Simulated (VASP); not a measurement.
# AlOs (R-3m) in VASP: notebook

Runs on AlOs. Level: PBEsol. Tasks: single point.

Everything below comes from runs of VASP 6.6.1. Logs are shortened: lines on timing, memory, paths and dates and some standing lists are left out, and cuts for length are marked.

## Step 1: The cell of the first run

It takes space group R-3m (No. 166, trigonal). Conventional cell: a = 5.342 Å, b = 5.342 Å, c = 3.271 Å, α = 90.00°, β = 90.00°, γ = 120.00°. Within 2.2 Å of Al (site symmetry -3m) lie 2 Os at 1.64 Å. Os (site symmetry -3m) has 2 Al at 1.64 Å within 2.2 Å.

## Step 2: Single point, PBEsol

INCAR reads:

```
SYSTEM = AlOs
PREC = Accurate
ENCUT = 520
EDIFF = 1E-7
ISMEAR = 0
SIGMA = 0.15
LREAL = .False.
LASPH = .True.
NELM = 60
ALGO = Fast
ISIF = 2
LWAVE = .False.
LCHARG = .False.
GGA = PS
NBANDS = 12
```

KPOINTS reads:

```
regular mesh
0
Gamma
  18 18 18
  0 0 0
```

POSCAR reads:

```
AlOs
1.0
    3.1476103411     -0.6295220682     -0.6295220682
   -0.6295220682      3.1476103411     -0.6295220682
   -0.6295220682     -0.6295220682      3.1476103411
Al Os
1 1
Direct
    0.0000000000      0.0000000000      0.0000000000
    0.5000000000      0.5000000000      0.5000000000
```

Potentials or basis: VASP PAW PBE potentials, release 64 (Al, Os).

On the command line:

```
$ cat potpaw_PBE.64/Al/POTCAR potpaw_PBE.64/Os/POTCAR > POTCAR
$ mpirun -np 1 vasp_std > vasp.out
```

OUTCAR:

```text
SYSTEM = AlOs
   PREC = Accurate
   ENCUT = 520
   EDIFF = 1E-7
   ISMEAR = 0
   LREAL = .False.
   LASPH = .True.
   NELM = 60
   ISIF = 2
   GGA = PS

 ion  position               nearest neighbor table
   1  0.000  0.000  0.000-   2 1.64   2 1.64   2 3.13   2 3.13   2 3.13   2 3.13   2 3.13   2 3.13

   2  0.500  0.500  0.500-   1 1.64   1 1.64   1 3.13   1 3.13   1 3.13   1 3.13   1 3.13   1 3.13

 -----------------------------------------------------------------------------
|                                                                             |
|           W    W    AA    RRRRR   N    N  II  N    N   GGGG   !!!           |
|           W    W   A  A   R    R  NN   N  II  NN   N  G    G  !!!           |
|           W    W  A    A  R    R  N N  N  II  N N  N  G       !!!           |
|           W WW W  AAAAAA  RRRRR   N  N N  II  N  N N  G  GGG   !            |
|           WW  WW  A    A  R   R   N   NN  II  N   NN  G    G                |
|           W    W  A    A  R    R  N    N  II  N    N   GGGG   !!!           |
|                                                                             |
|     The distance between some ions is very small. Please check the          |
|     nearest-neighbor list in the OUTCAR file.                               |
|     I HOPE YOU KNOW WHAT YOU ARE DOING!                                     |
|                                                                             |
 -----------------------------------------------------------------------------

  LATTYP: Found a body centered cubic cell.
 ALAT       =     3.7771324093

  Lattice vectors:

 A1 = (   3.1476103411,  -0.6295220682,  -0.6295220682)
 A2 = (  -0.6295220682,   3.1476103411,  -0.6295220682)
 A3 = (  -0.6295220682,  -0.6295220682,   3.1476103411)

Analysis of symmetry for initial positions (statically):
=====================================================================
 Subroutine PRICEL returns:
 Original cell was already a primitive cell.

 Routine SETGRP: Setting up the symmetry group for a
 body centered cubic supercell.

 Subroutine GETGRP returns: Found 12 space group operations
 (whereof 12 operations were pure point group operations)
 out of a pool of 48 trial point group operations.

The static configuration has the point symmetry D_3d.

Analysis of symmetry for dynamics (positions and initial velocities):
=====================================================================
 Subroutine PRICEL returns:
 Original cell was already a primitive cell.

 Routine SETGRP: Setting up the symmetry group for a
 body centered cubic supercell.

 Subroutine GETGRP returns: Found 12 space group operations
 (whereof 12 operations were pure point group operations)
 out of a pool of 48 trial point group operations.

The dynamic configuration has the point symmetry D_3d.

 Subroutine INISYM returns: Found 12 space group operations
 (whereof 12 operations are pure point group operations),
 and found     1 'primitive' translations

----------------------------------------------------------------------------------------

                                     Primitive cell

  volume of cell :      26.9437

  direct lattice vectors                    reciprocal lattice vectors
     3.147610341 -0.629522068 -0.629522068     0.353001481  0.088250370  0.088250370
    -0.629522068  3.147610341 -0.629522068     0.088250370  0.353001481  0.088250370
    -0.629522068 -0.629522068  3.147610341     0.088250370  0.088250370  0.353001481

  length of vectors
     3.271092620  3.271092620  3.271092620     0.374414611  0.374414611  0.374414611

  position of ions in fractional coordinates (direct lattice)
     0.000000000  0.000000000  0.000000000
     0.500000000  0.500000000  0.500000000

  ion indices of the primitive-cell ions
   primitive index   ion index
                 1           1
                 2           2

----------------------------------------------------------------------------------------

 KPOINTS: regular mesh

Automatic generation of k-mesh.
 Grid dimensions read from file:
 generate k-points for:   18   18   18

 Generating k-lattice:

  Cartesian coordinates                     Fractional coordinates (reciprocal lattice)
     0.019611193  0.004902798  0.004902798     0.055555556  0.000000000  0.000000000
     0.004902798  0.019611193  0.004902798     0.000000000  0.055555556  0.000000000
     0.004902798  0.004902798  0.019611193     0.000000000  0.000000000  0.055555556

  Length of vectors
     0.020800812  0.020800812  0.020800812

  Shift w.r.t. Gamma in fractional coordinates (k-lattice)
     0.000000000  0.000000000  0.000000000

 Subroutine IBZKPT returns following result:
 ===========================================

 Found    580 irreducible k-points:

 Following reciprocal coordinates:
            Coordinates               Weight
  0.000000  0.000000  0.000000      1.000000
  0.055556 -0.000000 -0.000000      6.000000
  0.055556  0.000000 -0.055556      6.000000
  0.111111 -0.000000 -0.000000      6.000000
  0.111111  0.000000 -0.111111      6.000000
  0.166667 -0.000000  0.000000      6.000000
[... 16 lines left out ...]
  0.111111  0.055556  0.000000     12.000000
  0.166667 -0.000000 -0.111111     12.000000
 [... further k-points ...]
   k-points           NKPTS =    580   k-points in BZ     NKDIM =    580   number of bands    NBANDS=     12
   number of dos      NEDOS =    301   number of ions     NIONS =      2
   total plane-waves  NPLWV =  13824
   dimension x,y,z NGX =    24 NGY =   24 NGZ =   24
   dimension x,y,z NGXF=    48 NGYF=   48 NGZF=   48
   ions per type =               1   1
   NGX,Y,Z   is equivalent  to a cutoff of  12.20, 12.20, 12.20 a.u.
   NGXF,Y,Z  is equivalent  to a cutoff of  24.39, 24.39, 24.39 a.u.
 SYSTEM =  AlOs
   PREC   = accura    normal or accurate (medium, high low for compatibility)
   ISTART =      0    job   : 0-new  1-cont  2-samecut
   ICHARG =      2    charge: 1-file 2-atom 10-const
   ISPIN  =      1    spin polarized calculation?
   LNONCOLLINEAR =      F non collinear calculations
   LSORBIT =      F    spin-orbit coupling
   LASPH  =      T    aspherical Exc in radial PAW
   ENCUT  =  520.0 eV  38.22 Ry    6.18 a.u.   6.08  6.08  6.08*2*pi/ulx,y,z
   NELM   =     60;   NELMIN=  2; NELMDL= -5     # of ELM steps
   EDIFF  = 0.1E-06   stopping-criterion for ELM
   LREAL  =      F    real-space projection
   EDIFFG = 0.1E-05   stopping-criterion for IOM
   NSW    =      0    number of steps for IOM
   IBRION =     -1    ionic relax: 0-MD 1-quasi-New 2-CG
   NFREE  =      0    steps in history (QN), initial steepest desc. (CG)
   ISIF   =      2    stress and relaxation
   ISYM   =      2    0-nonsym 1-usesym 2-fastsym
   POTIM  = 0.5000    time-step for ionic-motion
   TEBEG  =    0.0;   TEEND  =   0.0 temperature during run
   PSTRESS=    0.0 pullay stress
   NELECT =      11.0000    total number of electrons
   NUPDOWN=      -1.0000    fix difference up-down
   EMIN   =  10.00;   EMAX   =-10.00  energy-range for DOS
   EFERMI =   0.00;   METHOD = LEGACY
   ISMEAR =     0;   SIGMA  =   0.15  broadening in eV -4-tet -1-fermi 0-gaus
   EFERMI_NEDOS =   21; number of points for ismear=-14 and -15
   IALGO  =     68    algorithm
   IMIX   =      4    mixing-type and parameters
     AMIX     =   0.40;   BMIX     =  1.00
     AMIX_MAG =   1.60;   BMIX_MAG =  1.00
  volume/ion in A,a.u.               =      13.47        90.91
  Fermi-wavevector in a.u.,A,eV,Ry     =   1.214470  2.295016 20.067747  1.474938
  Thomas-Fermi vector in A             =   2.349889
   LORBIT       =      0    0 simple, 1 ext, 2 COOP (PROOUT), +10 PAW based schemes
   GGA     = PS    functional components
   LHFCALC =     F    Hartree Fock is set to
   AEXX    =    0.0000 exact exchange contribution
   IVDW    =     0    specifies the selected vdW correction
   LEPSILON=     F    determine dielectric tensor
   LRPA    =     F    only Hartree local field effects (RPA)
 non-spin polarized calculation
 RMM-DIIS sequential band-by-band and
 Gauss-broadening in eV      SIGMA  =   0.15
  energy-cutoff  :      520.00
  volume of cell :       26.94
 maximum number of plane-waves:       739
   NGX = 13   NGY = 13   NGZ = 13

 number of electron      11.0000001 magnetization

 Free energy of the ion-electron system (eV)
  ---------------------------------------------------
  ext. energy  EPLUGINS =         0.00000000
  ---------------------------------------------------
  free energy    TOTEN  =         1.56921148 eV

  energy without entropy =        1.57814940  energy(sigma->0) =        1.57368044

 E-fermi :   8.4621     XC(G=0): -12.3083

 val. band max:        8.4598797335   @ k =   0.3333   0.3333   0.0000
 cond. band min:       8.4631861374   @ k =  -0.3333   0.4444   0.1667
 fundamental gap:      0.0033064040
 Fermi energy:         8.4621477400

 k-point     1 :       0.0000    0.0000    0.0000
  band No.  band energies     occupation
      1      -1.4382      2.00000
      2       4.3948      2.00000
      3       4.3948      2.00000
      4       4.5768      2.00000
      5       7.0013      2.00000
      6       7.0013      2.00000
      7      15.7762      0.00000
      8      15.7762      0.00000
      9      19.9117      0.00000
     10      21.9052      0.00000
     11      22.3685      0.00000
     12      22.3685      0.00000

 k-point     2 :       0.0556   -0.0000   -0.0000
  band No.  band energies     occupation
      1      -1.3538      2.00000
      2       4.3581      2.00000
      3       4.3906      2.00000
      4       4.6235      2.00000
      5       6.9946      2.00000
      6       7.0287      2.00000
      7      15.8677      0.00000
      8      15.8812      0.00000
      9      19.9103      0.00000
     10      20.9859      0.00000
     11      21.6087      0.00000
     12      22.4704      0.00000

 k-point     3 :       0.0556    0.0000   -0.0556
  band No.  band energies     occupation
      1      -1.3611      2.00000
      2       4.3997      2.00000
      3       4.4296      2.00000
      4       4.5608      2.00000
      5       6.9168      2.00000
      6       7.0368      2.00000
      7      15.7707      0.00000
      8      15.7772      0.00000
      9      19.8549      0.00000
     10      21.1321      0.00000
     11      22.3281      0.00000
     12      22.7672      0.00000

 k-point     4 :       0.1111   -0.0000   -0.0000
  band No.  band energies     occupation
      1      -1.1041      2.00000
      2       4.2341      2.00000
      3       4.3768      2.00000
      4       4.7822      2.00000
      5       6.9812      2.00000
      6       7.1155      2.00000
      7      16.0739      0.00000
      8      16.1919      0.00000
      9      19.4306      0.00000
     10      19.4894      0.00000
     11      21.0573      0.00000
     12      22.2949      0.00000

 k-point     5 :       0.1111    0.0000   -0.1111
  band No.  band energies     occupation
      1      -1.1332      2.00000
      2       4.3667      2.00000
      3       4.5293      2.00000
      4       4.5640      2.00000
      5       6.6842      2.00000
      6       7.1470      2.00000
      7      15.7097      0.00000
      8      15.7266      0.00000
      9      19.6394      0.00000
     10      20.3091      0.00000
     11      21.8930      0.00000
     12      22.5226      0.00000
[... 228 lines left out ...]
      1      -1.2012      2.00000
      2       4.3305      2.00000
      3       4.4493      2.00000
      4       4.6388      2.00000
      5       6.8364      2.00000
      6       7.1026      2.00000
      7      15.8224      0.00000
      8      15.8760      0.00000
      9      19.5742      0.00000
     10      20.2485      0.00000
     11      21.8979      0.00000
     12      22.5930      0.00000

 k-point    22 :       0.1111   -0.0556   -0.0556
  band No.  band energies     occupation
      1      -1.2086      2.00000
      2       4.4203      2.00000
      3       4.4381      2.00000
      4       4.5786      2.00000
      5       6.7567      2.00000
      6       7.1114      2.00000
      7      15.7340      0.00000
      8      15.7569      0.00000
      9      19.7383      0.00000
     10      20.4858      0.00000
     11      21.9346      0.00000
     12      22.6281      0.00000

 k-point    23 :       0.1111    0.0556    0.0000
  band No.  band energies     occupation
      1      -0.8455      2.00000
      2       4.1104      2.00000
      3       4.2894      2.00000
      4       4.9959      2.00000
      5       7.0863      2.00000
      6       7.1967      2.00000
      7      16.4286      0.00000
      8      16.6313      0.00000
      9      18.1828      0.00000
     10      19.4650      0.00000
     11      20.5535      0.00000
     12      21.0377      0.00000

 k-point    24 :       0.1667   -0.0000   -0.1111
  band No.  band energies     occupation
      1      -0.9027      2.00000
      2       4.2479      2.00000
      3       4.5447      2.00000
      4       4.7160      2.00000
      5       6.5565      2.00000
      6       7.2571      2.00000
      7      15.6504      0.00000
      8      15.7613      0.00000
      9      18.8535      0.00000
     10      19.9468      0.00000
     11      21.5761      0.00000
     12      22.4470      0.00000

 [... further k-points ...]
[... 5 lines left out ...]
  --------------------------------------------------------------------------------------
  -------------------------------------------------------------------------------------
  Total       30.3032054     30.3032054     30.3032054     36.0734555     36.0734555     36.0734555
  in kB     1801.9491000   1801.9491000   1801.9491000   2145.0711181   2145.0711181   2145.0711181
  external PRESSURE =    1801.9491000 kB  Pullay stress =       0.0000000 kB

 VOLUME and BASIS-vectors are now :
 -----------------------------------------------------------------------------
  energy-cutoff  :      520.00
  volume of cell :       26.94
      direct lattice vectors                 reciprocal lattice vectors
     3.147610341 -0.629522068 -0.629522068     0.353001481  0.088250370  0.088250370
    -0.629522068  3.147610341 -0.629522068     0.088250370  0.353001481  0.088250370
    -0.629522068 -0.629522068  3.147610341     0.088250370  0.088250370  0.353001481

 POSITION                                       TOTAL-FORCE (eV/Angst)
 -----------------------------------------------------------------------------------
      0.00000      0.00000      0.00000         0.000000     -0.000000      0.000000
      0.94428      0.94428      0.94428        -0.000000      0.000000      0.000000
 -----------------------------------------------------------------------------------
    total drift:                                0.000000     -0.000000     -0.000000

  FREE ENERGIE OF THE ION-ELECTRON SYSTEM (eV)
  ---------------------------------------------------
  free  energy   TOTEN  =         1.5692114797 eV

  energy  without entropy=        1.5781494013  energy(sigma->0) =        1.57368044
```

It took 4.2 min on 1 thread of Oxide Virtual Turin-like, shared host; peak memory 0.28 GiB.

Results:

* Free energy: 1.5692 eV
* Pressure: 180.2 GPa
* Band gap on the k mesh: zero (an odd number of electrons rules out a gap without spin polarisation)

Caveat: atoms lie so close that the PAW spheres overlap strongly, which falsifies energies and pressures; the cell stands under pressure; the PAW data sets were made with another functional, which shifts forces and pressure a little; spin-orbit coupling is left out, which moves the levels of the heavy elements.

## Step 3: Single point, PBEsol

INCAR reads:

```
  PREC = Accurate
  ENCUT = 520
  EDIFF = 1E-6
  ISMEAR = 0
  SIGMA = 0.15
  LREAL = F
  LASPH = T
  NELM = 100
  ALGO = Fast
  ISIF = 2
  LWAVE = F
  LCHARG = F
  GGA = PS
  NBANDS = 12
```

KPOINTS reads:

```
Automatic mesh
0
Gamma
  18 18 18
```

POSCAR reads:

```
AlOs
1.0
    3.0356204104     -0.3248449886     -0.3248449886
   -0.3248449886      3.0356204104     -0.3248449886
   -0.3248449886     -0.3248449886      3.0356204104
Al Os
1 1
Direct
    0.0000000000      0.0000000000      0.0000000000
    0.5000000000      0.5000000000      0.5000000000
```

Potentials or basis: VASP PAW PBE potentials, release 64 (Al, Os).

On the command line:

```
$ cat potpaw_PBE.64/Al/POTCAR potpaw_PBE.64/Os/POTCAR > POTCAR
$ mpirun -np 1 vasp_std > vasp.out
```

It took 3.4 min on 1 thread of Oxide Virtual Turin-like, shared host; peak memory 0.28 GiB.

The run converged. Its results:

```yaml
Free_energy: -13.8700 eV
Pressure: 38.1 GPa
Band_gap_on_the_k_mesh: zero (an odd number of electrons rules out a gap without spin polarisation)
```

Stress tensor (GPa, compression positive):
```
38.11 64.33 64.33
64.33 38.11 64.33
64.33 64.33 38.11
```

Levels at points of the mesh, in eV from the Fermi level:
| k point | band 2 | band 3 | band 4 | band 5 | band 6 | band 7 | band 8 | band 9 | band 10 | band 11 |
| --- | --- | --- | --- | --- | --- | --- | --- | --- | --- | --- |
| (0.00, 0.00, 0.00) | -3.87 | -3.87 | -1.87 | 0.07 | 0.07 | 6.34 | 6.34 | 6.95 | 12.98 | 12.98 |
| (0.50, 0.00, 0.00) | -5.39 | -3.53 | -2.93 | -0.51 | 0.08 | 2.58 | 6.37 | 9.18 | 11.67 | 12.00 |
| (0.50, 0.50, 0.00) | -4.05 | -3.10 | -1.93 | -1.27 | 0.85 | 1.72 | 4.00 | 8.17 | 8.47 | 13.49 |
| (0.50, 0.50, 0.50) | -5.53 | -4.48 | 1.37 | 1.66 | 1.66 | 2.25 | 2.25 | 6.18 | 9.28 | 9.28 |

Caveat: the cell stands under pressure; the PAW data sets were made with another functional, which shifts forces and pressure a little; spin-orbit coupling is left out, which moves the levels of the heavy elements.

(Continued in part 2 of 2.)
